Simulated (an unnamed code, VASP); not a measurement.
# Cross-check of FeBiO3 between VASP and the unnamed code, part 3 of 3

Aim: how closely do two programs agree when they are given the same cell, functional and k mesh?  The cell is taken from a series of runs on this material, whose earlier steps may have relaxed or scaled it; both programs get it as it stands.

VASP 6.6.1 and the unnamed code.

So far: Set-up; the unnamed code: dielectric response, PBEsol, DFT+U; VASP: dielectric response, PBEsol, DFT+U.

## Step 3: VASP: dielectric response, PBEsol, DFT+U (continued)

Level of this step: PBEsol, DFT+U (Fe d 5.3 eV), spin-polarised from an antiferromagnetic start; plane waves and PAW (Bi_d, Fe, O) (VASP).

Numbers of over 12 decimals in the logs are rounded to 6 here.

From OUTCAR (step 3):

```text
ion  position               nearest neighbor table
   1  0.500  0.500  0.500-  10 2.31   9 2.31   8 2.31   6 2.52   5 2.52   7 2.52   3 3.07   4 3.31
                             4 3.31   4 3.31
   2  0.000  0.000  0.000-   6 2.31   5 2.31   7 2.31  10 2.52   9 2.52   8 2.52   4 3.07   3 3.31
                             3 3.31   3 3.31
   3  0.279  0.279  0.279-   5 1.94   7 1.94   6 1.94   8 2.12   9 2.12  10 2.12   1 3.07   2 3.31
                             2 3.31   2 3.31
   4  0.779  0.779  0.779-   9 1.94   8 1.94  10 1.94   7 2.12   5 2.12   6 2.12   2 3.07   1 3.31
                             1 3.31   1 3.31
   5  0.558  0.103  0.977-   3 1.94   4 2.12   2 2.31   1 2.52
   6  0.103  0.977  0.558-   3 1.94   4 2.12   2 2.31   1 2.52
   7  0.977  0.558  0.103-   3 1.94   4 2.12   2 2.31   1 2.52
   8  0.058  0.477  0.603-   4 1.94   3 2.12   1 2.31   2 2.52
   9  0.603  0.058  0.477-   4 1.94   3 2.12   1 2.31   2 2.52
  10  0.477  0.603  0.058-   4 1.94   3 2.12   1 2.31   2 2.52

  LATTYP: Found a trigonal (rhomboedric) cell.
 ALAT       =     5.6367594146
 COS(alpha) =     0.5086831894

 Subroutine GETGRP returns: Found  6 space group operations
 (whereof  3 operations were pure point group operations)

The static configuration has the point symmetry C_3 .
 The point group associated with its full space group is C_3v.

 Found     19 irreducible k-points:

   k-points           NKPTS =     19   k-points in BZ     NKDIM =     19   number of bands    NBANDS=     56

   dimension x,y,z NGX =    42 NGY =   42 NGZ =   42
   dimension x,y,z NGXF=    84 NGYF=   84 NGZF=   84

   ENCUT  =  520.0 eV  38.22 Ry    6.18 a.u.  10.48 10.48 10.48*2*pi/ulx,y,z

   NELECT =      82.0000    total number of electrons

 k-points in reciprocal lattice and weights: Automatic mesh
   0.00000000  0.00000000  0.00000000       0.008
   0.20000000  0.00000000  0.00000000       0.048
   0.40000000 -0.00000000 -0.00000000       0.048
   0.20000000  0.20000000  0.00000000       0.048
   0.40000000  0.20000000 -0.00000000       0.096
  -0.40000000  0.20000000  0.00000000       0.096
  -0.20000000  0.20000000  0.00000000       0.048
   0.40000000  0.40000000 -0.00000000       0.048
  -0.40000000  0.40000000  0.00000000       0.048
[...]
0.40000000  0.40000000  0.40000000       0.016
  -0.40000000  0.40000000  0.40000000       0.048

atom =   3  type =  2  l = 2

 onsite density matrix

spin component  1

  1.0125 -0.0193  0.0000 -0.0289  0.0000
 -0.0193  1.0292  0.0000 -0.0000 -0.0289
  0.0000  0.0000  0.9846  0.0000  0.0000
 -0.0289 -0.0000  0.0000  1.0292  0.0193
  0.0000 -0.0289  0.0000  0.0193  1.0125

spin component  2

  0.1609 -0.0549  0.0000 -0.0792  0.0000
 -0.0549  0.2058 -0.0000  0.0000 -0.0792
  0.0000 -0.0000  0.0845  0.0000  0.0000
 -0.0792  0.0000  0.0000  0.2058  0.0549
  0.0000 -0.0792  0.0000  0.0549  0.1609

 occupancies and eigenvectors

  o =  0.0845  v =  0.0000  0.0000  0.0000  0.0000  0.0000  0.1939  0.5827 -0.0000 -0.2166  0.7589      0.0000  0.0000  0.0000  0.0000  0.0000  0.0000  0.0000  0.0000  0.0000  0.0000
  o =  0.0845  v =  0.0000  0.0000  0.0000  0.0000  0.0000  0.7589  0.2166 -0.0000  0.5827 -0.1939      0.0000  0.0000  0.0000  0.0000  0.0000  0.0000  0.0000  0.0000  0.0000  0.0000
  o =  0.0845  v =  0.0000  0.0000  0.0000  0.0000  0.0000  0.0000  0.0000  1.0000 -0.0000  0.0000      0.0000  0.0000  0.0000  0.0000  0.0000  0.0000  0.0000  0.0000  0.0000  0.0000
  o =  0.2823  v =  0.0000  0.0000  0.0000  0.0000  0.0000 -0.5812  0.1888  0.0000  0.7602  0.2205      0.0000  0.0000  0.0000  0.0000  0.0000  0.0000  0.0000  0.0000  0.0000  0.0000
  o =  0.2823  v =  0.0000  0.0000  0.0000  0.0000  0.0000  0.2205 -0.7602  0.0000  0.1888  0.5812      0.0000  0.0000  0.0000  0.0000  0.0000  0.0000  0.0000  0.0000  0.0000  0.0000
  o =  0.9846  v = -0.0000 -0.0000  1.0000  0.0000 -0.0000  0.0000  0.0000  0.0000  0.0000  0.0000      0.0000  0.0000  0.0000  0.0000  0.0000  0.0000  0.0000  0.0000  0.0000  0.0000
  o =  0.9851  v =  0.1890  0.5829  0.0000 -0.2091  0.7621  0.0000  0.0000  0.0000  0.0000  0.0000      0.0000  0.0000  0.0000  0.0000  0.0000  0.0000  0.0000  0.0000  0.0000  0.0000
  o =  0.9851  v =  0.7621  0.2091  0.0000  0.5829 -0.1890  0.0000  0.0000  0.0000  0.0000  0.0000      0.0000  0.0000  0.0000  0.0000  0.0000  0.0000  0.0000  0.0000  0.0000  0.0000
  o =  1.0566  v = -0.5813  0.1832  0.0000  0.7635  0.2135  0.0000  0.0000  0.0000  0.0000  0.0000      0.0000  0.0000  0.0000  0.0000  0.0000  0.0000  0.0000  0.0000  0.0000  0.0000
[...]
40       4.8594      1.00000
     41       5.1271      1.00000
     42       7.9986      0.00000
     43       8.1319      0.00000
     44       8.2954      0.00000
     45       8.7023      0.00000
     46       8.7948      0.00000
    ...

  Total       -3.0857177     -3.0857177     -1.8690825      0.0000000     -0.0000000      0.0000000
  in kB      -39.5570836    -39.5570836    -23.9605372      0.0000000     -0.0000000      0.0000000
  external PRESSURE =     -34.3582348 kB  Pullay stress =       0.0000000 kB

  energy-cutoff  :      520.00
  volume of cell :      124.98
      direct lattice vectors                 reciprocal lattice vectors
     2.793800000  1.613001182  4.622333333     0.178967714  0.103327058  0.072113651
    -2.793800000  1.613001182  4.622333333    -0.178967714  0.103327058  0.072113651
     0.000000000 -3.226002364  4.622333333     0.000000000 -0.206654116  0.072113651

 POSITION                                       TOTAL-FORCE (eV/Angst)
 -----------------------------------------------------------------------------------
      0.00000      0.00000      6.93350         0.000000     -0.000000     -0.082925
      0.00000      0.00000      0.00000         0.000000     -0.000000     -0.082925
      0.00000      0.00000      3.86612         0.000000      0.000000      0.252004
      0.00000      0.00000     10.79962         0.000000      0.000000      0.252004
      1.27118     -2.08561      7.56722         0.300406      0.281099     -0.056360
     -2.44178     -0.05807      7.56722         0.093236     -0.400709     -0.056360
      1.17060      2.14368      7.56722        -0.393642      0.119610     -0.056360
     -1.17060     -1.08232      5.25606         0.393642      0.119610     -0.056360
      1.52262     -0.47261      5.25606        -0.300406      0.281099     -0.056360
     -0.35202      1.55493      5.25606        -0.093236     -0.400709     -0.056360
 -----------------------------------------------------------------------------------
    total drift:                                0.000000      0.000000      0.001134

 MACROSCOPIC STATIC DIELECTRIC TENSOR (including local field effects in DFT)
 ------------------------------------------------------
           7.753252     0.000000     0.000000
           0.000000     7.753252     0.000000
           0.000000     0.000000     6.948987
 ------------------------------------------------------

 PIEZOELECTRIC TENSOR (including local field effects)  for field in x, y, z        (C/m^2)
          XX          YY          ZZ          XY          YZ          ZX
  --------------------------------------------------------------------------------
  x    -0.00000     0.00000     0.00000     0.11288     0.00000     0.23995
  y     0.11288    -0.11288     0.00000     0.00000     0.23995     0.00000
  z    -0.11960    -0.11960     0.51357     0.00000     0.00000     0.00000

 BORN EFFECTIVE CHARGES (including local field effects) (in |e|, cummulative output)
 ---------------------------------------------------------------------------------
 ion    1
    1     4.89789    -0.21897    -0.00000
    2     0.21897     4.89789     0.00000
    3     0.00000     0.00000     4.34882
 ion    2
    1     4.89789     0.21897     0.00000
    2    -0.21897     4.89789     0.00000
    3     0.00000     0.00000     4.34882
 ion    3
    1     4.03759    -0.09456     0.00000
    2     0.09456     4.03759     0.00000
    3     0.00000     0.00000     3.51085
 ion    4
    1     4.03759     0.09456     0.00000
    2    -0.09456     4.03759     0.00000
    3     0.00000     0.00000     3.51085
 ion    5
    1    -3.26326    -0.42030    -0.16396
    2    -0.20371    -2.69373     0.59505
    3    -0.08831     0.66961    -2.61989
 ion    6
    1    -2.56591    -0.19891     0.59730
    2     0.01768    -3.39108    -0.15553
    3     0.62405    -0.25833    -2.61989
 ion    7
    1    -3.10632     0.29432    -0.43335
    2     0.51091    -2.85067    -0.43951
    3    -0.53574    -0.41128    -2.61989
 ion    8
    1    -3.10632    -0.29432     0.43335
    2    -0.51091    -2.85067    -0.43951
    3     0.53574    -0.41128    -2.61989
 ion    9
    1    -3.26326     0.42030     0.16396
    2     0.20371    -2.69373     0.59505
    3     0.08831     0.66961    -2.61989
 ion   10
    1    -2.56591     0.19891    -0.59730
    2    -0.01768    -3.39108    -0.15553
    3    -0.62405    -0.25833    -2.61989

 magnetization (x)
# of ion       s       p       d       tot
------------------------------------------
    1        0.001  -0.005   0.000  -0.003
    2       -0.001   0.005  -0.000   0.003
    3        0.010   0.016   4.242   4.269
    4       -0.010  -0.016  -4.242  -4.269
    5        0.001   0.041   0.000   0.042
    6        0.001   0.041   0.000   0.042
    7        0.001   0.041   0.000   0.042
    8       -0.001  -0.041   0.000  -0.042
    9       -0.001  -0.041   0.000  -0.042
   10       -0.001  -0.041   0.000  -0.042
--------------------------------------------------
tot          0.000   0.000   0.000   0.000
```

The magnetic state follows from one typed start and may not be the lowest.

## Step 4: Differences

Known differences besides the PAW data sets themselves: VASP starts from the moments at which the unnamed code ended; U acts on the PAW sphere in VASP and on atomic orbitals in the unnamed code, so only states and trends compare; fixed occupations in the unnamed code, narrow Gaussian smearing in VASP; VASP's response is taken on the typed mesh, the unnamed code refines its own for the field response alone; the data sets hold 98 valence electrons in the unnamed code (NC files) and 82 in VASP; the cutoff is 1224.51 eV in the unnamed code and 520 eV in VASP; site moments are counted in spheres of each program's own size. Total energies have different zeros and are not compared.

Compared:

| quantity | unnamed code | VASP | difference |
| --- | --- | --- | --- |
| moment on Fe4 (μB) | -3.85 | -4.27 | +0.42 |
| moment on Fe3 (μB) | 3.85 | 4.27 | -0.42 |
| ε∞ xx | 7.68 | 7.75 | -0.91 % |
| ε∞ yy | 7.68 | 7.75 | -0.91 % |
| ε∞ zz | 6.91 | 6.95 | -0.51 % |

## Step 5: unnamed code: single point, PBEsol, DFT+U

With cell and atoms fixed, the geometry can't cause a difference; cores, projectors, grids and the points listed under the comparison can.

The cell is taken from a series of runs on this material, whose earlier steps may have relaxed or scaled it; both programs get it as it stands.

Input file input.yaml:

```yaml
crystal:
  lattice:
    - [2.7938, 1.6130011821, 4.6223333333]
    - [-2.7938, 1.6130011821, 4.6223333333]
    - [0.0, -3.2260023641, 4.6223333333]
  atoms:
    - { symbol: Bi, position: [0.5, 0.5, 0.5] }
    - { symbol: Bi, position: [0.0, 0.0, 0.0] }
    - { symbol: Fe, position: [0.2788, 0.2788, 0.2788], spin: 3.0 }
    - { symbol: Fe, position: [0.7788, 0.7788, 0.7788], spin: -3.0 }
    - { symbol: O, position: [0.5577, 0.1027, 0.9767] }
    - { symbol: O, position: [0.1027, 0.9767, 0.5577] }
    - { symbol: O, position: [0.9767, 0.5577, 0.1027] }
    - { symbol: O, position: [0.0577, 0.4767, 0.6027] }
    - { symbol: O, position: [0.6027, 0.0577, 0.4767] }
    - { symbol: O, position: [0.4767, 0.6027, 0.0577] }
magnetization:
  spin_polarized: true
kpoints:
  mp_grid: { grid: [5, 5, 5] }
  band_path:
    path:
      - [[0.0, 0.0, 0.0], [0.5, 0.0, 0.0], [0.5, 0.24784789, -0.24784789]]
      - [[0.75215211, 0.5, 0.24784789], [0.5, 0.5, 0.5], [0.0, 0.0, 0.0], [0.37392394, 0.0, -0.37392394]]
      - [[0.62607606, 0.37392394, 0.0], [0.5, 0.5, 0.0], [0.62607606, 0.62607606, 0.24784789], [0.5, 0.5, 0.5]]
      - [[0.5, 0.0, 0.0], [0.75215211, 0.37392394, 0.37392394]]
    npoints: 6
scf:
  occupations: { method: gaussian, width: 0.02 }
  n_extra_bands: 14
hamiltonian:
  xc: pbesol
  pseudopotentials: { kind: nc }
  hubbard: [{ species: Fe, l: d, u_eff: 5.3 }]
output:
  optics:
    e_range: [0, 7]
    de: 0.025
    sigma: 0.1
    nscf_kmesh: { grid: [6, 6, 6] }
    kdotp_interpolation: "on"
    bands: { spectra_wanted_up_to: 7 }
  write_bands: true
```

Started as:

```console
dft run input.yaml --threads 4 --pin off --max-ram 16384MiB --backend cpu --events-out ev --progress --plain --runs-dir out
```

What it wrote:

```text
[...]
Crystal: 10 atoms, lattice volume = 124.981 Å³
Basis set: ecut = 1224.512381 eV, 12135 PW (Γ)
Bands: 63, of which v1, the nominal top of the filled ones, is band 49 counted from 1 (48 counted from 0)
Symmetry: 3 space group operations
[...]
k-points: 23 of 125 (time reversal used)
[...]
Starting moments: Σ|m| = 6 μB on 2 of 10 sites
[...]
k-point 1 ↑: bands = [... 45 lower, 10.0503, 10.2537, 10.3409, 10.6036, 13.6444, 13.6997, 13.7564, 14.5239, ... 10 higher]
  k-point 2 ↑: bands = [... 45 lower, 10.0015, 10.2321, 10.4295, 10.6608, 13.5748, 13.7050, 13.8631, 14.2442, ... 10 higher]
  k-point 22 ↓: bands = [... 45 lower, 9.8198, 10.4430, 10.6200, 10.7435, 13.5330, 13.7278, 13.7920, 14.1902, ... 10 higher]
Occupation matrices written to <dir>
[key lines of the parts left out:]
SCF converged after 17 iterations
Magnetization: 0.0000 μB (49.0000 up, 49.0000 down)
Free energy (F): -13946.813311 eV
Fermi energy:    12.147118 eV
```

It took 6.7 min on 4 threads of Intel Xeon Platinum 8488C (Sapphire Rapids), shared host; peak memory 6.9 GiB.

## Step 6: VASP: single point, PBEsol, DFT+U

The same cell, functional, mesh and smearing now go to VASP, with its own data sets and cutoff.

Input file INCAR:

```
SYSTEM = FeBiO3
PREC = Accurate
ENCUT = 520
EDIFF = 1E-06
NELM = 100
ISMEAR = 0
SIGMA = 0.02
LREAL = .FALSE.
ALGO = Normal
GGA = PS
NBANDS = 56
ISPIN = 2
MAGMOM = -0 0 3.85 -3.85 0.04 0.04 0.04 -0.04 -0.04 -0.04
LDAU = .TRUE.
LDAUTYPE = 2
LDAUL = -1 2 -1
LDAUU = 0 5.3 0
LDAUJ = 0 0 0
LDAUPRINT = 1
LASPH = .TRUE.
LMAXMIX = 4
LORBIT = 11
LWAVE = .FALSE.
LCHARG = .FALSE.
KPAR = 4
ISIF = 2
```

Input file POSCAR:

```
FeBiO3
1.0
    2.7938000000      1.6130011821      4.6223333333
   -2.7938000000      1.6130011821      4.6223333333
    0.0000000000     -3.2260023641      4.6223333333
Bi Fe O
2 2 6
Direct
    0.5000000000      0.5000000000      0.5000000000
    0.0000000000      0.0000000000      0.0000000000
    0.2788000000      0.2788000000      0.2788000000
    0.7788000000      0.7788000000      0.7788000000
    0.5577000000      0.1027000000      0.9767000000
    0.1027000000      0.9767000000      0.5577000000
    0.9767000000      0.5577000000      0.1027000000
    0.0577000000      0.4767000000      0.6027000000
    0.6027000000      0.0577000000      0.4767000000
    0.4767000000      0.6027000000      0.0577000000
```

Input file KPOINTS:

```
Automatic mesh
0
Gamma
5 5 5
0 0 0
```

The projector-augmented-wave data sets are Bi_d, Fe and O (PBE family, release 64).

Started as:

```console
mpirun -np 4 vasp_std
```

What it wrote:

```text
[banner, memory and clock lines left out]
running    4 mpi-ranks, on    1 nodes
[...]
[... a notice as in an earlier step ...]

 LDA part: xc-table for (Slater+PW92), standard interpolation
 POSCAR, INCAR and KPOINTS ok, starting setup
[...]
entering main loop
       N       E                     dE             d eps       ncg     rms          rms(c)
DAV:   1     0.111780792125E+04    0.11178E+04   -0.38153E+04  4256   0.181E+03
DAV:   2     0.133516765814E+03   -0.98429E+03   -0.91450E+03  4288   0.530E+02
[... 6 cycles as in an earlier step ...]
DAV:   9    -0.661110266311E+02    0.80762E-01   -0.63229E-01  5568   0.117E+01    0.697E+00
[... 3 cycles as in an earlier step ...]
DAV:  13    -0.661231525425E+02   -0.11530E-02   -0.81097E-03  5288   0.492E-01    0.112E-01
[... 1 cycle as in an earlier step ...]
DAV:  15    -0.661232598960E+02   -0.48879E-04   -0.19271E-04  5984   0.105E-01    0.571E-02
DAV:  16    -0.661232535695E+02    0.63264E-05   -0.23922E-05  6088   0.386E-02    0.143E-02
DAV:  17    -0.661232514745E+02    0.20950E-05   -0.42704E-06  4544   0.231E-02    0.139E-02
DAV:  18    -0.661232512225E+02    0.25197E-06   -0.92402E-07  3080   0.102E-02
   1 F= -.66123251E+02 E0= -.66123251E+02  d E =-.308186E-19  mag=    -0.0000
```

Parts of OUTCAR (step 6):

```text
  Total       -3.0814350     -3.0814350     -1.8648737      0.0000000     -0.0000000      0.0000000
  in kB      -39.5021813    -39.5021813    -23.9065824      0.0000000     -0.0000000      0.0000000
  external PRESSURE =     -34.3036483 kB  Pullay stress =       0.0000000 kB

 POSITION                                       TOTAL-FORCE (eV/Angst)
 -----------------------------------------------------------------------------------
      0.00000      0.00000      6.93350        -0.000000     -0.000000     -0.082917
      0.00000      0.00000      0.00000        -0.000000     -0.000000     -0.082917
      0.00000      0.00000      3.86612        -0.000000      0.000000      0.251945
      0.00000      0.00000     10.79962        -0.000000      0.000000      0.251945
      1.27118     -2.08561      7.56722         0.300110      0.280648     -0.056343
     -2.44178     -0.05807      7.56722         0.092993     -0.400226     -0.056343
      1.17060      2.14368      7.56722        -0.393103      0.119579     -0.056343
     -1.17060     -1.08232      5.25606         0.393103      0.119579     -0.056343
      1.52262     -0.47261      5.25606        -0.300110      0.280648     -0.056343
     -0.35202      1.55493      5.25606        -0.092993     -0.400226     -0.056343
 -----------------------------------------------------------------------------------
    total drift:                                0.000000      0.000000      0.000142

  FREE ENERGIE OF THE ION-ELECTRON SYSTEM (eV)
  ---------------------------------------------------
  free  energy   TOTEN  =       -66.1232512225 eV

  energy  without entropy=      -66.1232512225  energy(sigma->0) =      -66.12325122

 magnetization (x)
# of ion       s       p       d       tot
------------------------------------------
    1        0.001  -0.005   0.000  -0.003
    2       -0.001   0.005  -0.000   0.003
    3        0.010   0.016   4.242   4.269
    4       -0.010  -0.016  -4.242  -4.269
    5        0.001   0.041   0.000   0.042
    6        0.001   0.041   0.000   0.042
    7        0.001   0.041   0.000   0.042
    8       -0.001  -0.041   0.000  -0.042
    9       -0.001  -0.041   0.000  -0.042
   10       -0.001  -0.041   0.000  -0.042
--------------------------------------------------
tot          0.000   0.000  -0.000  -0.000

[... 2 parts as in an earlier step ...]

[... 1 further part left out ...]
[key lines of the parts left out:]
E-fermi :   5.4220
```

The run ends at a pressure of -3.43 GPa, with forces up to 0.41 eV/Å.

## Step 7: Comparison

Both answers:

| quantity | unnamed code | VASP | difference |
| --- | --- | --- | --- |
| gap on the k mesh (eV) | 2.645 | 2.591 | +0.054 |
| moment on Fe4 (μB) | -3.85 | -4.27 | +0.42 |
| moment on Fe3 (μB) | 3.85 | 4.27 | -0.42 |

## Step 8: Summary of results

* difference in moment on Fe4 (dielectric response, PBEsol, DFT+U): 0.42 μB
* difference in ε∞ xx (dielectric response, PBEsol, DFT+U): -0.9 %
* difference in moment on Fe4 (single point, PBEsol, DFT+U): 0.42 μB

The difference in moment on Fe4 is 0.42 μB (dielectric response, PBEsol, DFT+U). Among the rows given in per cent, the largest difference of the dielectric response, PBEsol, DFT+U pair is in ε∞ xx, -0.9 %; the dielectric tensor converges slowly with the mesh, which the unnamed code refines and VASP takes as typed. How closely two codes agree says nothing of how well the functional describes the real material.

[Lines on the potential files, build, host, timing and source positions are cut from VASP's logs without a mark.]

[Logs are printed without paths, hosts, clocks, repeated set-up lines and the standing remarks that a program may print on its own settings, such as how far it seeks lower states.]

[Hosts, paths, dates, database ids (printed as entryN), source tags and the programs' standing remarks are cut or masked in the printed files.]
